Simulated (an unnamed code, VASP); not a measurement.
# MnPd in two plane-wave programs

One calculation is typed for both programs; each brings its own data sets. How far apart do they land? The cell is taken from a series of runs on this material, whose earlier steps may have relaxed, scaled, displaced or heated it; both programs get it as it stands.

Calculated with the unnamed code; plane waves, with VASP 6.6.1 beside it; PBEsol.

## (1) Set-up

Symmetry: P4/mmm, No. 123, tetragonal system. Conventional cell: a = 2.877 Å, b = 2.877 Å, c = 3.585 Å, α = 90.00°, β = 90.00°, γ = 90.00°. Nearest to Mn lie 8 Pd at 2.71 Å and 4 Mn at 2.88 Å. Nearest to Pd lie 8 Mn at 2.71 Å and 4 Pd at 2.88 Å. Farther neighbours are not listed.

## (2) the unnamed code: relaxation of cell and atoms, PBEsol

The unnamed code runs on its default PAW (the set named soft_2) files.

The relaxed volume is the usual yardstick between codes: in a stiff, nearly cubic crystal its relative difference is about their pressure difference at one cell divided by the bulk modulus.

The input, input.yaml:

```yaml
crystal:
  lattice:
    - [2.877, 0.0, 0.0]
    - [0.0, 2.877, 0.0]
    - [0.0, 0.0, 3.585]
  atoms:
    - { symbol: Mn, position: [0.0, 0.0, 0.0], spin: 4.26 }
    - { symbol: Pd, position: [0.5, 0.5, 0.5], spin: 0.41 }
kpoints:
  mp_grid: { grid: [10, 10, 8] }
hamiltonian:
  xc: pbesol
scf:
  occupations: { method: gaussian, width: 0.1 }
output:
  forces: true
  stress: true
  eigenvalues: true
  populations: true
magnetization:
  spin_polarized: true
relax:
  adjacent_minimum: "off"
  f_tol: 0.005
  max_steps: 80
  cell: { stress_tol: 0.05 }
```

The run is started by

```sh
> dft run input.yaml --threads 4 --pin off --max-ram 8192MiB --backend cpu --events-out ev --progress --plain --runs-dir out
```

Numbers of over 12 decimals in the logs are rounded to 6 here.

The program printed:

```text
Engine: dft, aarch64-unknown-linux-gnu
Pseudopotentials: kind: paw
Pseudopotential: Mn, paw, valence charge 15, recommended cutoff 420 eV (normal), Mn.paw
Pseudopotential: Pd, paw, valence charge 18, recommended cutoff 420 eV (normal), Pd.paw
Functional definition: PBEsol
  exchange = pbesol_x
  correlation = pbesol_c
Crystal: 2 atoms, lattice volume = 29.674 Å³
Basis set: ecut = 420 eV, 575 PW (Γ), exchange–correlation on 40×40×48 points (8 copies of the dense FFT grid, shifted against one another)
Bands: 23, of which v1, the nominal top of the filled ones, is band 17 counted from 1 (16 counted from 0)
Symmetry: 16 space group operations
Space group: P4/mmm (ITA 123), of the structure as read, at distance tolerance 3.1e-5 Å
Magnetic group: BNS 123.339 (UNI 999), of the structure as read, at distance tolerance 3.1e-5 Å
k-points: 105 of 800
Non-local potential: Mn, projectors of the file, l = 0: 3, l = 1: 2, l = 2: 3, l = 3: 1
Non-local potential: Pd, projectors of the file, l = 0: 2, l = 1: 2, l = 2: 2, l = 3: 1
PAW form: soft (Blöchl's): semilocal exchange-correlation on the pseudo side does not see the compensation charge
PAW frozen core: Mn, regenerated for the run's functional, and the local potential with it (the file was generated under x = pbe(κ = 0.804, μ = 0.219515), c = pbe(β = 0.066725))
PAW frozen core: Pd, regenerated for the run's functional, and the local potential with it (the file was generated under x = pbe(κ = 0.804, μ = 0.219515), c = pbe(β = 0.066725))
PAW one-centre angular grid: Mn, 590 points (default); XC on 64 Gauss nodes
PAW one-centre angular grid: Pd, 590 points (default); XC on 64 Gauss nodes
Initial density: superposition of atomic densities (chi_scale 0.1, normalization cell)
Starting moments: Σ|m| = 4.67 μB on 2 of 2 sites
Initial wavefunctions: pseudopotential atomic-orbital guess
Functional: x = pbesol(κ = 0.804, μ = 0.123457), c = pbesol(β = 0.046)
SCF iter   1: F=—  HF=-10777.688475 eV  |F-HF|=—  |Δ(HF+E_count)|=         —  Δρ=1.19e-1 (↑1.09e-1 ↓1.19e-1)  dr2=2.19e1  dr2_m=6.99e-2  M=4.142 μB ∫|m|=4.191 μB  β_m=0.30  ethr=3.10e-3  ⟨swp⟩=4.6  Hψ=18441  notcnv=0
Mixer restart at iter 1: flushing history
preconditioner: auto → none  [metal: Δε(μ)=0.008 eV  Ē_g=8.431 eV  σ=0.100 eV  W_gap=0.04  n_scr=6 (ndim 8)  ℏωp=28.1 eV  f_vac=0.000  D(μ)=1.85/eV (n_scr^D=18)  sad-step TF]
SCF iter   2: F=—  HF=-10775.871978 eV  |F-HF|=—  |Δ(HF+E_count)|=    1.82e0  Δρ=4.49e-2 (↑3.62e-2 ↓4.49e-2)  dr2=2.82e0  dr2_m=2.33e-2  M=4.303 μB ∫|m|=4.355 μB  β_m=0.37  ethr=3.10e-3  ⟨swp⟩=2.7  Hψ=10665  notcnv=0  defer=301
SCF iter   3: F=—  HF=-10775.510827 eV  |F-HF|=—  |Δ(HF+E_count)|=   3.61e-1  Δρ=1.39e-2 (↑1.39e-2 ↓1.30e-2)  dr2=1.22e-1  dr2_m=5.35e-3  M=4.328 μB ∫|m|=4.389 μB  β_m=0.45  ethr=3.10e-3  ⟨swp⟩=2.2  Hψ=8427  notcnv=0  defer=308
SCF iter   4: F=—  HF=-10775.505269 eV  |F-HF|=—  |Δ(HF+E_count)|=         —  Δρ=6.65e-3 (↑6.26e-3 ↓6.65e-3)  dr2=2.38e-2  dr2_m=6.71e-4  M=4.324 μB ∫|m|=4.392 μB  β_m=0.45  ethr=3.70e-4  ⟨swp⟩=2.8  Hψ=9396  notcnv=0  defer=303
Mixer restart at iter 4: flushing history
SCF iter   5: F=—  HF=-10775.506728 eV  |F-HF|=—  |Δ(HF+E_count)|=   1.46e-3  Δρ=5.67e-3 (↑5.67e-3 ↓2.77e-3)  dr2=7.61e-3  dr2_m=2.54e-3  M=4.335 μB ∫|m|=4.408 μB  β_m=0.43  ethr=7.22e-5  ⟨swp⟩=2.0  Hψ=8982  notcnv=0  defer=302
SCF iter   6: F=—  HF=-10775.509366 eV  |F-HF|=—  |Δ(HF+E_count)|=   2.64e-3  Δρ=3.08e-3 (↑1.38e-3 ↓3.08e-3)  dr2=3.20e-3  dr2_m=4.96e-4  M=4.331 μB ∫|m|=4.405 μB  β_m=0.52  ethr=2.31e-5  ⟨swp⟩=2.2  Hψ=8090  notcnv=0  defer=301
SCF iter   7: F=—  HF=-10775.515284 eV  |F-HF|=—  |Δ(HF+E_count)|=   5.92e-3  Δρ=1.27e-3 (↑1.27e-3 ↓9.19e-4)  dr2=9.13e-4  dr2_m=1.74e-4  M=4.331 μB ∫|m|=4.408 μB  β_m=0.48  ethr=9.69e-6  ⟨swp⟩=2.0  Hψ=8574  notcnv=0  defer=302
SCF iter   8: F=—  HF=-10775.515915 eV  |F-HF|=—  |Δ(HF+E_count)|=   6.31e-4  Δρ=6.84e-4 (↑6.67e-4 ↓6.84e-4)  dr2=8.19e-5  dr2_m=1.03e-4  M=4.333 μB ∫|m|=4.410 μB  β_m=0.58  ethr=2.77e-6  ⟨swp⟩=2.0  Hψ=6406  notcnv=0  defer=302
SCF iter   9: F=—  HF=-10775.516330 eV  |F-HF|=—  |Δ(HF+E_count)|=   4.15e-4  Δρ=3.13e-4 (↑3.13e-4 ↓2.48e-4)  dr2=1.22e-5  dr2_m=1.83e-5  M=4.333 μB ∫|m|=4.411 μB  β_m=0.63  ethr=2.48e-7  ⟨swp⟩=2.0  Hψ=7615  notcnv=0  defer=302
SCF iter  10: F=—  HF=-10775.516383 eV  |F-HF|=—  |Δ(HF+E_count)|=   5.32e-5  Δρ=7.13e-5 (↑7.13e-5 ↓3.82e-5)  dr2=4.48e-7  dr2_m=7.30e-7  M=4.333 μB ∫|m|=4.411 μB  β_m=0.69  ethr=3.71e-8  ⟨swp⟩=2.0  Hψ=7928  notcnv=0  defer=302
SCF iter  11: F=—  HF=-10775.516385 eV  |F-HF|=—  |Δ(HF+E_count)|=   1.35e-6  Δρ=8.34e-6 (↑8.34e-6 ↓3.08e-6)  dr2=9.75e-9  dr2_m=7.63e-9  M=4.333 μB ∫|m|=4.411 μB  β_m=0.80  ethr=1.36e-9  ⟨swp⟩=2.0  Hψ=7906  notcnv=0  defer=302
[...]
SCF iter   6: F=-10775.540788 eV  HF=-10775.540788 eV  |F-HF|=1.43e-7  |Δ(HF+E_count)|=   4.41e-8  Δρ=1.43e-5 (↑5.16e-6 ↓1.43e-5)  dr2=1.56e-7  dr2_m=6.11e-9  M=4.322 μB ∫|m|=4.390 μB  ethr=2.06e-11  ⟨swp⟩=2.0  Hψ=16051  notcnv=0
SCF 4 converged in 6 iterations: F = -10775.540788 eV  dr2 = 1.56e-7
relax step   4: F+E_penalty+E_count = -10775.54078774 eV  Δ(F+E_penalty+E_count) = -1.695e-4 eV  max|allowed force component| = 0.000e0 eV/Å  Δτ_max = 0.0000 Å  P = +0.008 GPa  Ω = 28.703 Å³  energy of the carried Pulay correction = +3.165e-4 eV  (6 SCF iters, dr2 threshold 1.67e-7 eV, accepted)
[...]
relax step   5: F+E_penalty+E_count = -10775.54079533 eV  Δ(F+E_penalty+E_count) = -7.588e-6 eV  max|allowed force component| = 2.504e-28 eV/Å  Δτ_max = 0.0000 Å  P = +0.000 GPa  Ω = 28.707 Å³  energy of the carried Pulay correction = +3.151e-4 eV  (7 SCF iters, dr2 threshold 7.47e-9 eV, accepted)
[...]
relax step   6: F+E_penalty+E_count = -10775.54043494 eV  Δ(F+E_penalty+E_count) = +3.604e-4 eV  max|allowed force component| = 2.503e-28 eV/Å  Δτ_max = 0.0000 Å  P = +0.010 GPa  Ω = 28.707 Å³  stress off target by 1.19e-2 GPa  SCF on the basis re-selected at this cell (its energy is not comparable with the rows above)  (10 SCF iters)
basis re-selected at this cell: Δ(F+E_penalty+E_count) = +3.604e-4 eV, ΔP = +0.010 GPa vs the last step (what re-selecting the basis moved, of the pressure what is left beyond the Pulay correction that the steps carried, after the strain that the cell walked since its last selection, with what the two solves' SCF thresholds leave and, on support functions, any second-order correction that the steps lacked; it is no m [...]
SCF converged after 10 iterations
Magnetization: 4.3239 μB (18.6619 up, 14.3381 down)
Absolute magnetization: 4.3910 μB (∫|ρ↑−ρ↓|, with the PAW one-centre terms)
Spin contamination: 0.0791 ħ² per cell (⟨S²⟩ above its minimum at these occupations)
Per-site moments (μB) at R_I (Å): [(3.810048, 1.101856), (0.380825, 1.101856)]
Free energy (F): -10775.540435 eV
Harris-Foulkes:  -10775.540435 eV  (|F-HF|=1.82e-12)
Internal energy: -10775.536308 eV  (E = F + TS)
E sigma→0 (E₀):  -10775.538372 eV
Entropy (-TS):   -0.004127 eV (-2.063 meV/atom)
Fermi energy:    18.054105 eV
--- Per-component energies (eV) ---
  E_band       = -372.698100
  E_kinetic    = 815.195288
  E_local      = -3613.725067  (includes V_loc(G=0)·N_el)
  E_nonlocal   = 467.690689
  E_hartree    = 1472.711506
  E_xc         = -279.822044
  E_vxc        = -355.276224  (∫ρ·V_xc dr)
  E_paw        = -4958.475386  (= ΣΔE_a)
  E_vpaw       = -632.005942  (= ΣTr[D̂ρ^β])
  E_aug_tail   = 0.000202  (compensation charges beyond the density's cutoff)
  E_ewald      = -4679.583670
  E_core_change = 0.472174  (= ΣΔE_core)
  E_smearing   = -0.004127  (= −TS)
  E_closure    = -0.000000  (closes the sum)
  Σ components = -10775.540435   (vs F -10775.540435, Δ=0.00e0)
--- Forces (eV/Å), atoms counted from 1 ---
  atom   1  Mn     0.00000000     0.00000000     0.00000000
  atom   2  Pd    -0.00000000     0.00000000     0.00000000
  max |Σ_I F_I| component: 4.02e-28 eV/Å
--- Stress (GPa, compression-positive) ---
        0.011862      -0.000000      -0.000000
       -0.000000       0.011862      -0.000000
       -0.000000      -0.000000       0.007556
  P = ⅓ Tr σ = 0.0104 GPa (0.104 kbar)
--- Band table (eV; the first three rows and the last of 210) ---
  k-point 0 ↑: bands = [... 13 lower, 15.5256, 15.6804, 16.6237, 17.2509, 17.5160, 17.5160, 22.4847, 27.9274, ... 2 higher]
  k-point 1 ↑: bands = [... 13 lower, 15.5554, 15.5839, 16.5749, 17.1812, 17.3207, 17.3207, 21.4042, 28.3817, ... 2 higher]
  k-point 2 ↑: bands = [... 13 lower, 15.2176, 15.7509, 16.4404, 16.8426, 16.8426, 16.9867, 19.3601, 29.6248, ... 2 higher]
  k-point 104 ↓: bands = [... 13 lower, 17.3560, 17.3560, 17.3835, 20.3218, 20.9641, 26.4122, 26.4122, 26.4842, ... 2 higher]
--- Relaxed structure (5 steps of the walk, 5 accepted, 1 SCFs on fresh bases) ---
  F+E_penalty+E_count = -10775.54043494 eV   max|allowed force component| = 2.503e-28 eV/Å   (the final SCF, on the basis selected at the relaxed cell)
  cell:  # Å, volume = 28.7069 Å³
    - [2.885326, 0, 0.0]
    - [0, 2.885326, 0.0]
    - [0.0, 0.0, 3.448231]
  atoms:
    - { symbol: Mn, position: [0, 0, 0.0] }
    - { symbol: Pd, position: [0.5, 0.5, 0.500000] }
--- Löwdin populations: 2 sites ---
  site symbol       q [e]    m [muB]
     0     Mn     14.9510     4.0189
     1     Pd     17.3845     0.3652
  spilling = 0.020134 (of n_electrons = 33.000000)
```

Wall time 13 s (4 threads of Arm Neoverse V2, shared host); peak memory 0.43 GiB.

## (3) VASP: relaxation of cell and atoms, PBEsol

The same cell, functional, mesh and smearing now go to VASP, with its own data sets.

Lines of VASP's logs that name or quote its potential files are left out.

The input, INCAR:

```
PREC = Accurate
ENCUT = 600
EDIFF = 1E-6
ISMEAR = 0
SIGMA = 0.1
LREAL = F
LASPH = T
NELM = 150
ALGO = Normal
ISIF = 3
LWAVE = F
LCHARG = F
ISPIN = 2
MAGMOM = 4.26 0.41
LORBIT = 11
LMAXMIX = 4
GGA = PS
IBRION = 2
NSW = 100
EDIFFG = -0.005
```

The input, POSCAR:

```
MnPd
1.0
    2.8770000000      0.0000000000      0.0000000000
    0.0000000000      2.8770000000      0.0000000000
    0.0000000000      0.0000000000      3.5850000000
Mn Pd
1 1
Direct
    0.0000000000      0.0000000000      0.0000000000
    0.5000000000      0.5000000000      0.5000000000
```

The input, KPOINTS:

```
Automatic mesh
0
Gamma
  10 10 8
```

PAW data sets: Mn_pv and Pd (PBE family, release 64).

The run is started by

```sh
> mpirun -np 1 vasp_std > vasp.out
```

The program printed:

```text
[banner, memory and clock lines left out]
POSCAR found type information on POSCAR MnPd
 POSCAR found :  2 types and       2 ions
|                                                                             |
|                                                                             |
|     You enforced a specific xc type in the INCAR file but a different       |
|     [... a line on the potential file left out ...]
|     I HOPE YOU KNOW WHAT YOU ARE DOING!                                     |
|                                                                             |

 LDA part: xc-table for (Slater+PW92), standard interpolation
 POSCAR, INCAR and KPOINTS ok, starting setup
 FFT: planning ... GRIDC
 FFT: planning ... GRID_SOFT
 FFT: planning ... GRID
 WAVECAR not read
 entering main loop
N       E                     dE             d eps       ncg     rms          rms(c)
DAV:   1     0.190510358741E+03    0.19051E+03   -0.14079E+04  7156   0.169E+03
DAV:   2    -0.117072220312E+02   -0.20222E+03   -0.19659E+03  7414   0.402E+02
DAV:   3    -0.171721545684E+02   -0.54649E+01   -0.54184E+01  7723   0.764E+01
DAV:   4    -0.172333177889E+02   -0.61163E-01   -0.61149E-01  7973   0.768E+00
DAV:   5    -0.172346797614E+02   -0.13620E-02   -0.13620E-02  7982   0.120E+00    0.138E+01
DAV:   6    -0.173779809111E+02   -0.14330E+00   -0.29409E+01  7410   0.540E+01    0.185E+01
DAV:   7    -0.158449493068E+02    0.15330E+01   -0.17882E+01  7620   0.502E+01    0.706E+00
DAV:   8    -0.158208506305E+02    0.24099E-01   -0.75819E-01  7698   0.972E+00    0.321E+00
DAV:   9    -0.157983323958E+02    0.22518E-01   -0.12294E-01  7691   0.401E+00    0.182E+00
DAV:  10    -0.157911843192E+02    0.71481E-02   -0.27056E-02  7927   0.165E+00    0.808E-01
DAV:  11    -0.157917422355E+02   -0.55792E-03   -0.35283E-03  7614   0.541E-01    0.231E-01
DAV:  12    -0.157918313214E+02   -0.89086E-04   -0.89645E-04  7558   0.429E-01    0.454E-02
DAV:  13    -0.157918293896E+02    0.19318E-05   -0.61495E-05  7572   0.708E-02    0.258E-02
DAV:  14    -0.157918288561E+02    0.53354E-06   -0.57647E-06  7690   0.285E-02
   1 F= -.15791829E+02 E0= -.15789982E+02  d E =-.157918E+02  mag=     4.3349
[...]
2 F= -.15794817E+02 E0= -.15792916E+02  d E =-.298859E-02  mag=     4.2667
[...]
3 F= -.15811079E+02 E0= -.15809411E+02  d E =-.192500E-01  mag=     4.2987
[...]
4 F= -.15813828E+02 E0= -.15812144E+02  d E =-.274946E-02  mag=     4.3055
       N       E                     dE             d eps       ncg     rms          rms(c)
DAV:   1    -0.158699517567E+02   -0.56124E-01   -0.26220E+00  7245   0.150E+01    0.175E+00
DAV:   2    -0.158307382803E+02    0.39213E-01   -0.62348E-02  7373   0.327E+00    0.109E+00
DAV:   3    -0.158206839158E+02    0.10054E-01   -0.28891E-02  7799   0.233E+00    0.952E-01
DAV:   4    -0.158159993182E+02    0.46846E-02   -0.15612E-02  8277   0.178E+00    0.248E-01
DAV:   5    -0.158160043882E+02   -0.50699E-05   -0.12153E-03  7608   0.470E-01    0.123E-01
DAV:   6    -0.158160009451E+02    0.34431E-05   -0.98884E-05  7548   0.134E-01    0.745E-02
DAV:   7    -0.158160026532E+02   -0.17081E-05   -0.12836E-05  7524   0.401E-02    0.183E-02
DAV:   8    -0.158160029321E+02   -0.27884E-06   -0.31065E-06  5762   0.225E-02
   5 F= -.15816003E+02 E0= -.15813875E+02  d E =-.492408E-02  mag=     4.3262
[... lines that VASP prints between these steps are left out, but for these:]
 reached required accuracy - stopping structural energy minimisation
```

[end of part 1 of 2]

[Lines on the potential files, build, host, timing and source positions are cut from VASP's logs without a mark.]

[Logs are printed without paths, hosts, clocks, repeated set-up lines and the standing remarks that a program may print on its own settings, such as how far it seeks lower states.]

[Hosts, paths, dates, database ids (printed as entryN), source tags and the programs' standing remarks are cut or masked in the printed files.]

[VASP runs that did not converge can be left out without a line of their own.]
